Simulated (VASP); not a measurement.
# ZrAu (P4/mmm) in VASP: notebook

Runs on ZrAu. Level: PBEsol. Tasks: single point.

Everything below comes from runs of VASP 6.6.1. Logs are shortened: lines on timing, memory, paths and dates and some standing lists are left out, and cuts for length are marked.

### Step 1. The cell of the first run

It takes space group P4/mmm (No. 123, tetragonal). The conventional cell has a = 3.166 Å, b = 3.166 Å, c = 3.918 Å, α = 90.00°, β = 90.00°, γ = 90.00°. Within 4.0 Å of Zr (site symmetry 4/mmm) lie 8 Au at 2.97 Å and 6 Zr at 3.17 to 3.92 Å. Au (site symmetry 4/mmm) has 8 Zr at 2.97 Å and 6 Au at 3.17 to 3.92 Å within 4.0 Å.

### Step 2. Single point, PBEsol

Contents of INCAR:

```
ALGO     = Normal         # electronic algorithm
EDIFF    = 1E-6           # SCF threshold, eV
ENCUT    = 500            # plane-wave cutoff, eV
GGA      = PS             # functional
GGA_COMPAT= F            
ISIF     = 2              # what is computed and relaxed
ISMEAR   = 1              # smearing method
LASPH    = T              # aspherical terms in the spheres
LCHARG   = F              # write CHGCAR
LREAL    = F              # projectors in reciprocal space
LWAVE    = F              # write WAVECAR
NBANDS   = 18             # bands
NELM     = 120            # most SCF steps
PREC     = Accurate       # precision mode
SIGMA    = 0.1            # smearing width, eV
```

Contents of KPOINTS:

```
k-points
0
Gamma
  7 7 6
```

Contents of POSCAR:

```
ZrAu
1.0
    3.1656600000      0.0000000000      0.0000000000
    0.0000000000      3.1656600000      0.0000000000
    0.0000000000      0.0000000000      3.9175400000
Zr Au
1 1
Direct
    0.0000000000      0.0000000000      0.0000000000
    0.5000000000      0.5000000000      0.5000000000
```

Potentials or basis: VASP PAW PBE potentials, release 64 (Zr_sv, Au).

Run with:

```sh
> cat potpaw_PBE.64/Zr_sv/POTCAR potpaw_PBE.64/Au/POTCAR > POTCAR
> mpirun -np 1 vasp_std > vasp.out
```

OUTCAR:

```text
EDIFF = 1E-6
   ENCUT = 500
   GGA = PS
   ISIF = 2
   ISMEAR = 1
   LASPH = T
   LREAL = F
   NELM = 120
   PREC = Accurate

 ion  position               nearest neighbor table
   1  0.000  0.000  0.000-   2 2.97   2 2.97   2 2.97   2 2.97   2 2.97   2 2.97   2 2.97   2 2.97

   2  0.500  0.500  0.500-   1 2.97   1 2.97   1 2.97   1 2.97   1 2.97   1 2.97   1 2.97   1 2.97

  LATTYP: Found a simple tetragonal cell.
 ALAT       =     3.1656600000
 C/A-ratio  =     1.2375112931

  Lattice vectors:

 A1 = (   3.1656600000,   0.0000000000,   0.0000000000)
 A2 = (   0.0000000000,   3.1656600000,   0.0000000000)
 A3 = (   0.0000000000,   0.0000000000,   3.9175400000)

Analysis of symmetry for initial positions (statically):
=====================================================================
 Subroutine PRICEL returns:
 Original cell was already a primitive cell.

 Routine SETGRP: Setting up the symmetry group for a
 simple tetragonal supercell.

 Subroutine GETGRP returns: Found 16 space group operations
 (whereof 16 operations were pure point group operations)
 out of a pool of 16 trial point group operations.

The static configuration has the point symmetry D_4h.

Analysis of symmetry for dynamics (positions and initial velocities):
=====================================================================
 Subroutine PRICEL returns:
 Original cell was already a primitive cell.

 Routine SETGRP: Setting up the symmetry group for a
 simple tetragonal supercell.

 Subroutine GETGRP returns: Found 16 space group operations
 (whereof 16 operations were pure point group operations)
 out of a pool of 16 trial point group operations.

The dynamic configuration has the point symmetry D_4h.

 Subroutine INISYM returns: Found 16 space group operations
 (whereof 16 operations are pure point group operations),
 and found     1 'primitive' translations

----------------------------------------------------------------------------------------

                                     Primitive cell

  volume of cell :      39.2592

  direct lattice vectors                    reciprocal lattice vectors
     3.165660000  0.000000000  0.000000000     0.315889893  0.000000000  0.000000000
     0.000000000  3.165660000  0.000000000     0.000000000  0.315889893  0.000000000
     0.000000000  0.000000000  3.917540000     0.000000000  0.000000000  0.255262231

  length of vectors
     3.165660000  3.165660000  3.917540000     0.315889893  0.315889893  0.255262231

  position of ions in fractional coordinates (direct lattice)
     0.000000000  0.000000000  0.000000000
     0.500000000  0.500000000  0.500000000

  ion indices of the primitive-cell ions
   primitive index   ion index
                 1           1
                 2           2

----------------------------------------------------------------------------------------

 KPOINTS: k-points

Automatic generation of k-mesh.
 Grid dimensions read from file:
 generate k-points for:    7    7    6

 Generating k-lattice:

  Cartesian coordinates                     Fractional coordinates (reciprocal lattice)
     0.045127128  0.000000000  0.000000000     0.142857143  0.000000000  0.000000000
     0.000000000  0.045127128  0.000000000     0.000000000  0.142857143  0.000000000
     0.000000000  0.000000000  0.042543705     0.000000000  0.000000000  0.166666667

  Length of vectors
     0.045127128  0.045127128  0.042543705

  Shift w.r.t. Gamma in fractional coordinates (k-lattice)
     0.000000000  0.000000000  0.000000000

 Subroutine IBZKPT returns following result:
 ===========================================

 Found     40 irreducible k-points:

 Following reciprocal coordinates:
            Coordinates               Weight
  0.000000  0.000000  0.000000      1.000000
  0.142857  0.000000  0.000000      4.000000
  0.285714  0.000000  0.000000      4.000000
  0.428571  0.000000  0.000000      4.000000
  0.142857  0.142857  0.000000      4.000000
  0.285714  0.142857  0.000000      8.000000
[... 16 lines left out ...]
  0.285714  0.000000  0.333333      8.000000
  0.428571  0.000000  0.333333      8.000000
 [... further k-points ...]
   k-points           NKPTS =     40   k-points in BZ     NKDIM =     40   number of bands    NBANDS=     18
   number of dos      NEDOS =    301   number of ions     NIONS =      2
   total plane-waves  NPLWV =  17280
   dimension x,y,z NGX =    24 NGY =   24 NGZ =   30
   dimension x,y,z NGXF=    48 NGYF=   48 NGZF=   60
   ions per type =               1   1
   NGX,Y,Z   is equivalent  to a cutoff of  12.60, 12.60, 12.73 a.u.
   NGXF,Y,Z  is equivalent  to a cutoff of  25.21, 25.21, 25.46 a.u.
 SYSTEM =  unknown system
   PREC   = accura    normal or accurate (medium, high low for compatibility)
   ISTART =      0    job   : 0-new  1-cont  2-samecut
   ICHARG =      2    charge: 1-file 2-atom 10-const
   ISPIN  =      1    spin polarized calculation?
   LNONCOLLINEAR =      F non collinear calculations
   LSORBIT =      F    spin-orbit coupling
   LASPH  =      T    aspherical Exc in radial PAW
   ENCUT  =  500.0 eV  36.75 Ry    6.06 a.u.   5.77  5.77  7.14*2*pi/ulx,y,z
   NELM   =    120;   NELMIN=  2; NELMDL= -5     # of ELM steps
   EDIFF  = 0.1E-05   stopping-criterion for ELM
   LREAL  =      F    real-space projection
   EDIFFG = 0.1E-04   stopping-criterion for IOM
   NSW    =      0    number of steps for IOM
   IBRION =     -1    ionic relax: 0-MD 1-quasi-New 2-CG
   NFREE  =      0    steps in history (QN), initial steepest desc. (CG)
   ISIF   =      2    stress and relaxation
   ISYM   =      2    0-nonsym 1-usesym 2-fastsym
   POTIM  = 0.5000    time-step for ionic-motion
   TEBEG  =    0.0;   TEEND  =   0.0 temperature during run
   PSTRESS=    0.0 pullay stress
   NELECT =      23.0000    total number of electrons
   NUPDOWN=      -1.0000    fix difference up-down
   EMIN   =  10.00;   EMAX   =-10.00  energy-range for DOS
   EFERMI =   0.00;   METHOD = LEGACY
   ISMEAR =     1;   SIGMA  =   0.10  broadening in eV -4-tet -1-fermi 0-gaus
   EFERMI_NEDOS =   21; number of points for ismear=-14 and -15
   IALGO  =     38    algorithm
   IMIX   =      4    mixing-type and parameters
     AMIX     =   0.40;   BMIX     =  1.00
     AMIX_MAG =   1.60;   BMIX_MAG =  1.00
  volume/ion in A,a.u.               =      19.63       132.47
  Fermi-wavevector in a.u.,A,eV,Ry     =   1.369841  2.588624 25.530843  1.876464
  Thomas-Fermi vector in A             =   2.495680
   LORBIT       =      0    0 simple, 1 ext, 2 COOP (PROOUT), +10 PAW based schemes
   GGA     = PS    functional components
   LHFCALC =     F    Hartree Fock is set to
   AEXX    =    0.0000 exact exchange contribution
   IVDW    =     0    specifies the selected vdW correction
   LEPSILON=     F    determine dielectric tensor
   LRPA    =     F    only Hartree local field effects (RPA)
 non-spin polarized calculation
 Methfessel and Paxton  Order N= 1 SIGMA  =   0.10
  energy-cutoff  :      500.00
  volume of cell :       39.26
 maximum number of plane-waves:      1022
 NGX is ok and might be reduce to    24
   NGX = 11   NGY = 11   NGZ = 15

 number of electron      23.0000003 magnetization

 Free energy of the ion-electron system (eV)
  ---------------------------------------------------
  ext. energy  EPLUGINS =         0.00000000
  ---------------------------------------------------
  free energy    TOTEN  =       -14.04283838 eV

  energy without entropy =      -14.04044335  energy(sigma->0) =      -14.04204004

 E-fermi :   9.5763     XC(G=0): -12.0666

 val. band max:        9.5751251064   @ k =   0.4286   0.1429   0.0000
 cond. band min:       9.5845841145   @ k =   0.1429   0.1429   0.0000
 fundamental gap:      0.0094590082
 Fermi energy:         9.5763228555

 k-point     1 :       0.0000    0.0000    0.0000
  band No.  band energies     occupation
      1     -39.4417      2.00000
      2     -17.5411      2.00000
      3     -17.1661      2.00000
      4     -17.1661      2.00000
      5       1.3989      2.00000
      6       3.5128      2.00000
[... 10 lines left out ...]
     17      17.7829      0.00000
     18      17.7829      0.00000

 k-point     2 :       0.1429    0.0000    0.0000
  band No.  band energies     occupation
      1     -39.4313      2.00000
      2     -17.5310      2.00000
      3     -17.2835      2.00000
      4     -17.1569      2.00000
      5       1.8129      2.00000
      6       3.6531      2.00000
[... 10 lines left out ...]
     17      15.9894      0.00000
     18      18.9628      0.00000

 k-point     3 :       0.2857    0.0000    0.0000
  band No.  band energies     occupation
      1     -39.4077      2.00000
      2     -17.5391      2.00000
      3     -17.5083      2.00000
      4     -17.1359      2.00000
      5       2.8682      2.00000
      6       3.9949      2.00000
[... 10 lines left out ...]
     17      17.9464      0.00000
     18      20.4658      0.00000

 k-point     4 :       0.4286    0.0000    0.0000
  band No.  band energies     occupation
      1     -39.3887      2.00000
      2     -17.7366      2.00000
      3     -17.4900      2.00000
      4     -17.1191      2.00000
      5       3.7111      2.00000
      6       4.4385      2.00000
[... 375 lines left out ...]
      4     -17.1561      2.00000
      5       2.8580      2.00000
      6       3.9624      2.00000
[... 10 lines left out ...]
     17      19.1494      0.00000
     18      21.6968      0.00000

 k-point    23 :       0.2857    0.0000    0.3333
  band No.  band energies     occupation
      1     -39.4050      2.00000
      2     -17.5683      2.00000
      3     -17.5254      2.00000
      4     -17.1327      2.00000
      5       3.1793      2.00000
      6       4.0479      2.00000
[... 10 lines left out ...]
     17      16.8437      0.00000
     18      20.1707      0.00000

 k-point    24 :       0.4286    0.0000    0.3333
  band No.  band energies     occupation
      1     -39.3866      2.00000
      2     -17.7178      2.00000
      3     -17.5382      2.00000
      4     -17.1137      2.00000
      5       3.2862      2.00000
      6       3.7720      2.00000
[... 10 lines left out ...]
     17      16.4861      0.00000
     18      18.6904      0.00000

 [... further k-points ...]

------------------------ aborting loop because EDIFF is reached ----------------------------------------

  FORCE on cell =-STRESS in cart. coord.  units (eV):
  Direction    XX          YY          ZZ          XY          YZ          ZX
  --------------------------------------------------------------------------------------
  -------------------------------------------------------------------------------------
  Total       -1.1205069     -1.1205069     -0.3561957      0.0000000     -0.0000000      0.0000000
  in kB      -45.7280980    -45.7280980    -14.5364154      0.0000000     -0.0000000      0.0000000
  external PRESSURE =     -35.3308705 kB  Pullay stress =       0.0000000 kB

 VOLUME and BASIS-vectors are now :
 -----------------------------------------------------------------------------
  energy-cutoff  :      500.00
  volume of cell :       39.26
      direct lattice vectors                 reciprocal lattice vectors
     3.165660000  0.000000000  0.000000000     0.315889893  0.000000000  0.000000000
     0.000000000  3.165660000  0.000000000     0.000000000  0.315889893  0.000000000
     0.000000000  0.000000000  3.917540000     0.000000000  0.000000000  0.255262231

 POSITION                                       TOTAL-FORCE (eV/Angst)
 -----------------------------------------------------------------------------------
      0.00000      0.00000      0.00000         0.000000      0.000000      0.000000
      1.58283      1.58283      1.95877         0.000000      0.000000      0.000000
 -----------------------------------------------------------------------------------
    total drift:                                0.000000      0.000000     -0.000000

  FREE ENERGIE OF THE ION-ELECTRON SYSTEM (eV)
  ---------------------------------------------------
  free  energy   TOTEN  =       -14.0428383831 eV

  energy  without entropy=      -14.0404433523  energy(sigma->0) =      -14.04204004
```

It took 23 s on 1 thread of Intel Xeon Platinum 8259CL at 2.50GHz (Skylake/Cascade Lake), shared host; peak memory 0.16 GiB.

What came out:

* Free energy: -14.0428 eV
* Pressure: -3.5 GPa
* Band gap on the k mesh: zero (an odd number of electrons rules out a gap without spin polarisation)

Stress tensor (GPa, compression positive):
```
-4.57  0.00  0.00
 0.00 -4.57  0.00
 0.00  0.00 -1.45
```

Caveat: the cell stands under tension; the PAW data sets were made with another functional, which shifts forces and pressure a little; spin-orbit coupling is left out, which moves the levels of the heavy elements.

### Step 3. Single point, PBEsol

Contents of INCAR:

```
ALGO = Normal
EDIFF = 1E-6
ENCUT = 500
GGA = PS
GGA_COMPAT = False
ISIF = 2
ISMEAR = 1
LASPH = True
LCHARG = True
LELF = True
LREAL = False
LVHAR = True
LWAVE = False
NBANDS = 18
NELM = 120
PREC = Accurate
SIGMA = 0.1
```

Contents of KPOINTS:

```
k-points
0
Gamma
  9 9 7
```

POSCAR is that of step 2.

Potentials or basis: VASP PAW PBE potentials, release 64 (Zr_sv, Au).

Run with:

```sh
> cat potpaw_PBE.64/Zr_sv/POTCAR potpaw_PBE.64/Au/POTCAR > POTCAR
> mpirun -np 1 vasp_std > vasp.out
```

Run time: 30 s. Hardware: 1 thread of Intel Xeon Platinum 8259CL at 2.50GHz (Skylake/Cascade Lake), shared host; peak memory 0.17 GiB.

Results (log left out):

```yaml
Free_energy: -14.0505 eV
Pressure: -4.3 GPa
Band_gap_on_the_k_mesh: zero (an odd number of electrons rules out a gap without spin polarisation)
```

Stress tensor (GPa, compression positive):
```
-5.68  0.00  0.00
 0.00 -5.68  0.00
 0.00  0.00 -1.49
```

Levels at points of the mesh, in eV from the Fermi level:
```csv
k point,band 9,band 10,band 11,band 12,band 13,band 14
"(0.00, 0.00, 0.00)",-4.59,-3.95,-0.45,0.47,3.27,3.65
```

Caveat: the cell stands under tension; the PAW data sets were made with another functional, which shifts forces and pressure a little; spin-orbit coupling is left out, which moves the levels of the heavy elements.
